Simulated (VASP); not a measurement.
# SmZn (Pm-3m) in VASP: a series of runs, part 2 of 2

VASP 6.6.1. The steps go on from the part before.

**3. Electric field gradients, PBEsol, collinear spin, typed start**

File INCAR:

```
SYSTEM = SmZn
PREC = Accurate
ENCUT = 520
EDIFF = 1E-8
ISMEAR = -1
SIGMA = 0.03
LREAL = .False.
LASPH = .True.
NELM = 150
ALGO = Normal
ISIF = 2
LWAVE = .False.
LCHARG = .False.
ISPIN = 2
MAGMOM = 5 0
LORBIT = 11
LMAXMIX = 6
GGA = PS
LEFG = .True.
NBANDS = 25
```

File KPOINTS:

```
Automatic mesh
0
Gamma
  11 11 11
  0 0 0
```

File POSCAR:

```
SmZn
1.0
    3.6220000000      0.0000000000      0.0000000000
    0.0000000000      3.6220000000      0.0000000000
    0.0000000000      0.0000000000      3.6220000000
Sm Zn
1 1
Direct
    0.0000000000      0.0000000000      0.0000000000
    0.5000000000      0.5000000000      0.5000000000
```

Potentials or basis: VASP PAW PBE potentials, release 64 (Sm, Zn).

Command:

```
$ cat potpaw_PBE.64/Sm/POTCAR potpaw_PBE.64/Zn/POTCAR > POTCAR
$ mpirun -np 1 vasp_std > vasp.out
```

OUTCAR:

```text
SYSTEM = SmZn
   PREC = Accurate
   ENCUT = 520
   EDIFF = 1E-8
   ISMEAR = -1
   LREAL = .False.
   LASPH = .True.
   NELM = 150
   ISIF = 2
   ISPIN = 2
   LORBIT = 11
   GGA = PS

 ion  position               nearest neighbor table
   1  0.000  0.000  0.000-   2 3.14   2 3.14   2 3.14   2 3.14   2 3.14   2 3.14   2 3.14   2 3.14

   2  0.500  0.500  0.500-   1 3.14   1 3.14   1 3.14   1 3.14   1 3.14   1 3.14   1 3.14   1 3.14

  LATTYP: Found a simple cubic cell.
 ALAT       =     3.6220000000

  Lattice vectors:

 A1 = (   3.6220000000,   0.0000000000,   0.0000000000)
 A2 = (   0.0000000000,   3.6220000000,   0.0000000000)
 A3 = (   0.0000000000,   0.0000000000,   3.6220000000)

Analysis of symmetry for initial positions (statically):
=====================================================================
 Subroutine PRICEL returns:
 Original cell was already a primitive cell.

 Routine SETGRP: Setting up the symmetry group for a
 simple cubic supercell.

 Subroutine GETGRP returns: Found 48 space group operations
 (whereof 48 operations were pure point group operations)
 out of a pool of 48 trial point group operations.

The static configuration has the point symmetry O_h .

Analysis of symmetry for dynamics (positions and initial velocities):
=====================================================================
 Subroutine PRICEL returns:
 Original cell was already a primitive cell.

 Routine SETGRP: Setting up the symmetry group for a
 simple cubic supercell.

 Subroutine GETGRP returns: Found 48 space group operations
 (whereof 48 operations were pure point group operations)
 out of a pool of 48 trial point group operations.

The dynamic configuration has the point symmetry O_h .

Analysis of structural, dynamic, and magnetic symmetry:
=====================================================================
 Subroutine PRICEL returns:
 Original cell was already a primitive cell.

 Routine SETGRP: Setting up the symmetry group for a
 simple cubic supercell.

 Subroutine GETGRP returns: Found 48 space group operations
 (whereof 48 operations were pure point group operations)
 out of a pool of 48 trial point group operations.

The overall configuration has the point symmetry O_h .

 Subroutine INISYM returns: Found 48 space group operations
 (whereof 48 operations are pure point group operations),
 and found     1 'primitive' translations

----------------------------------------------------------------------------------------

                                     Primitive cell

  volume of cell :      47.5166

  direct lattice vectors                    reciprocal lattice vectors
     3.622000000  0.000000000  0.000000000     0.276090558  0.000000000  0.000000000
     0.000000000  3.622000000  0.000000000     0.000000000  0.276090558  0.000000000
     0.000000000  0.000000000  3.622000000     0.000000000  0.000000000  0.276090558

  length of vectors
[... 107 lines left out ...]
   GGA     = PS    functional components
   LHFCALC =     F    Hartree Fock is set to
   AEXX    =    0.0000 exact exchange contribution
   IVDW    =     0    specifies the selected vdW correction
   LEPSILON=     F    determine dielectric tensor
   LRPA    =     F    only Hartree local field effects (RPA)
 spin polarized calculation
  energy-cutoff  :      520.00
  volume of cell :       47.52
 maximum number of plane-waves:      1309
 NGX is ok and might be reduce to    28
   NGX = 13   NGY = 13   NGZ = 13

 number of electron      27.9999966 magnetization       5.9045658

 Free energy of the ion-electron system (eV)
  ---------------------------------------------------
  ext. energy  EPLUGINS =         0.00000000
  ---------------------------------------------------
  free energy    TOTEN  =       -11.78785124 eV

  energy without entropy =      -11.75738207  energy(sigma->0) =      -11.77261665

 E-fermi :   2.8785     XC(G=0): -10.6783

 val. band max:        2.8780383034   @ k =   0.3636   0.1818   0.0909
 cond. band min:       2.8786334894   @ k =   0.4545   0.3636   0.2727
 fundamental gap:      0.0005951860
 Fermi energy:         2.8784851115

 spin component 1

 k-point     1 :       0.0000    0.0000    0.0000
  band No.  band energies     occupation
      1     -37.0238      1.00000
      2     -16.3912      1.00000
      3     -16.3912      1.00000
      4     -16.3912      1.00000
      5      -4.2398      1.00000
      6      -4.2398      1.00000
[... 661 lines left out ...]
     24      10.5913      0.00000
     25      11.2276      0.00000

 [... further k-points ...]

 spin component 2

 k-point     1 :       0.0000    0.0000    0.0000
  band No.  band energies     occupation
      1     -34.4748      1.00000
      2     -14.4786      1.00000
      3     -14.4786      1.00000
      4     -14.4786      1.00000
      5      -4.2149      1.00000
      6      -4.2149      1.00000
[... 661 lines left out ...]
     24      11.3791      0.00000
     25      11.9783      0.00000

 [... further k-points ...]
[... 5 lines left out ...]
  --------------------------------------------------------------------------------------
  -------------------------------------------------------------------------------------
  Total       -0.0160554     -0.0160554     -0.0160554     -0.0000000      0.0000000     -0.0000000
  in kB       -0.5413618     -0.5413618     -0.5413618     -0.0000000      0.0000000     -0.0000000
  external PRESSURE =      -0.5413618 kB  Pullay stress =       0.0000000 kB

 VOLUME and BASIS-vectors are now :
 -----------------------------------------------------------------------------
  energy-cutoff  :      520.00
  volume of cell :       47.52
      direct lattice vectors                 reciprocal lattice vectors
     3.622000000  0.000000000  0.000000000     0.276090558  0.000000000  0.000000000
     0.000000000  3.622000000  0.000000000     0.000000000  0.276090558  0.000000000
     0.000000000  0.000000000  3.622000000     0.000000000  0.000000000  0.276090558

 POSITION                                       TOTAL-FORCE (eV/Angst)
 -----------------------------------------------------------------------------------
      0.00000      0.00000      0.00000         0.000000      0.000000      0.000000
      1.81100      1.81100      1.81100         0.000000      0.000000      0.000000
 -----------------------------------------------------------------------------------
    total drift:                                0.000000      0.000000      0.000000

  FREE ENERGIE OF THE ION-ELECTRON SYSTEM (eV)
  ---------------------------------------------------
  free  energy   TOTEN  =       -11.7878512378 eV

  energy  without entropy=      -11.7573820719  energy(sigma->0) =      -11.77261665

 Electric field gradients (V/A^2)
---------------------------------------------------------------------
 ion       V_xx      V_yy      V_zz      V_xy      V_xz      V_yz
---------------------------------------------------------------------
   1      -0.000    -0.000    -0.000    -0.000    -0.000    -0.000
   2       0.000     0.000     0.000    -0.000     0.000    -0.000
---------------------------------------------------------------------

 Electric field gradients after diagonalization (V/A^2)
 (convention: |V_zz| > |V_xx| > |V_yy|)
----------------------------------------------------------------------
 ion       V_xx      V_yy      V_zz     asymmetry (V_yy - V_xx)/ V_zz
----------------------------------------------------------------------
   1      -0.000    -0.000    -0.000      -0.493
   2       0.000     0.000     0.000      -0.119
----------------------------------------------------------------------

           NMR quadrupolar parameters

 Cq : quadrupolar parameter    Cq=e*Q*V_zz/h
 eta: asymmetry parameters     (V_yy - V_xx)/ V_zz
 Q  : nuclear electric quadrupole moment in mb (millibarn)
----------------------------------------------------------------------
 ion       Cq(MHz)       eta       Q (mb)
----------------------------------------------------------------------
   1      -0.000      -0.493       1.000
   2       0.000      -0.119       1.000
----------------------------------------------------------------------

 total charge

# of ion       s       p       d       f       tot
--------------------------------------------------
    1        2.054   5.613   0.443   5.490  13.599
    2        0.718   0.369   9.690   0.000  10.777
--------------------------------------------------
tot          2.772   5.982  10.133   5.490  24.376

 magnetization (x)

# of ion       s       p       d       f       tot
--------------------------------------------------
    1       -0.009  -0.071   0.094   5.459   5.473
    2       -0.017   0.023   0.007   0.000   0.013
--------------------------------------------------
tot         -0.027  -0.048   0.101   5.459   5.486
```

OSZICAR:

```text
N       E                     dE             d eps       ncg     rms          rms(c)
DAV:   1     0.159915073400E+03    0.15992E+03   -0.10822E+04  7440   0.469E+03
DAV:   2     0.136061500232E+02   -0.14631E+03   -0.12675E+03  7232   0.334E+02
DAV:   3    -0.791843529759E+01   -0.21525E+02   -0.20761E+02  8043   0.118E+02
[... 11 lines left out ...]
DAV:  15    -0.117878390204E+02    0.88922E-05   -0.15383E-04 10237   0.168E-01    0.110E-01
DAV:  16    -0.117878522902E+02   -0.13270E-04   -0.10253E-05 10074   0.307E-02    0.106E-01
DAV:  17    -0.117878502218E+02    0.20684E-05   -0.14799E-05  8719   0.829E-02    0.192E-02
DAV:  18    -0.117878510190E+02   -0.79724E-06   -0.31442E-06  9887   0.298E-02    0.117E-02
DAV:  19    -0.117878512332E+02   -0.21418E-06   -0.69493E-07 10125   0.697E-03    0.476E-03
DAV:  20    -0.117878512378E+02   -0.45989E-08   -0.27676E-08  7888   0.126E-03
   1 F= -.11787851E+02 E0= -.11772617E+02  d E =-.304692E-01  mag=     5.9047
```

Run time: 80 s. Hardware: 1 thread of Intel Xeon 6975P-C (Granite Rapids), shared host; peak memory 0.26 GiB.

What came out:

```yaml
Free_energy: -11.7879 eV
Pressure: -0.1 GPa
Band_gap_on_the_k_mesh: none (metal or under the smearing width)
Net_moment: 5.90 μB per cell
Site_moments: Sm +5.47; Zn +0.01 μB
Valence_electrons_inside_the_program's_atomic_spheres: Sm 13.60; Zn 10.78
```

Levels at points of the mesh, in eV from the Fermi level:
Spin up:
| k point | band 13 | band 14 | band 15 | band 16 | band 17 | band 18 | band 19 | band 20 | band 21 | band 22 |
| --- | --- | --- | --- | --- | --- | --- | --- | --- | --- | --- |
| (0.00, 0.00, 0.00) | -0.33 | -0.33 | -0.12 | -0.12 | -0.12 | -0.01 | -0.01 | 5.10 | 5.10 | 5.10 |
Spin down:
```tsv
k point	band 7	band 8	band 9	band 10	band 11	band 12	band 13	band 14	band 15	band 16
(0.00, 0.00, 0.00)	-6.92	-6.92	-6.92	-6.42	0.74	0.74	3.30	3.30	3.30	3.38
```

Electric field gradients, principal values (V/Å²):
```csv
atom,Vxx,Vyy,Vzz
1 Sm,0.000,0.000,0.000
2 Zn,0.000,0.000,0.000
```

Caveat: the magnetic or orbital state may not be the lowest; the PAW data sets were made with another functional, which shifts forces and pressure a little; spin-orbit coupling is left out, which moves the levels of the heavy elements; without U or exact exchange the f levels are misplaced, which can shift volumes. The state reached can hang on the start; a lower one may exist.
